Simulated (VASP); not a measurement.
## MoRh under changes of volume

One of the cells (15.315 Å³/atom); the others are scaled copies at fixed shape and fractional positions:

```
Rh Mo
1.0
     2.81395    0.00000    0.00000
    -1.40697    2.43695    0.00000
     0.00000    0.00000    4.46675
Rh Mo
1 1
Direct
  0.33333 0.66667 0.00000
  0.00000 0.00000 0.50000
```

The cell comes from a database or a generator and needn't be the stable form of this composition.

```yaml
Program: VASP 6.6.1
Functional: PBEsol
Potentials_or_basis: VASP PAW PBE potentials, release 64 (Rh_pv, Mo_sv)
Cutoff: 520 eV
k_mesh: 11 × 11 × 6
Occupations: fermi-dirac, width 0.05 eV
Spin: no spin polarisation
```

| volume (Å³/atom) | energy over the lowest point (meV/atom) | pressure (GPa) |
| --- | --- | --- |
| 14.114 | ? | ? |
| 14.414 | 0.00 | -1.9 |
| 14.715 | 8.80 | -7.4 |
| 15.315 | 54.61 | -16.7 |
| 15.616 | 89.54 | -20.6 |
| 15.916 | 131.28 | -24.0 |

Q: What does the run at 14.114 Å³/atom give?

A: Energy over the lowest point 2.21 meV/atom; pressure 4.3 GPa.

Worked out: A Birch-Murnaghan fit of order 3 (a polynomial in V^(-2/3)) to the other rows has its minimum at 14.32 Å³/atom, just outside them, with B0 = V·E''(V) = 291 GPa and B' = 4.7 at fixed shape and positions, which overstates the stiffness. It gives 2.21 meV/atom at 14.114 Å³/atom, against the run's 2.21, and -dE/dV = 4.4 GPa, against 4.3.

Energies are extrapolated to zero smearing.

Caveats: the PAW data sets were made with another functional, which shifts forces and pressure a little.

Run times: 6 timed runs behind this (PBEsol equation of state; inputs of 2 atoms) took 30 to 35 s of wall time each (median 33 s), on one MPI rank of Intel Xeon Platinum 8259CL (Skylake/Cascade Lake). Launch command: `mpirun -np 1 vasp_std > vasp.out`. The hosts were shared with other jobs, which can slow a run.
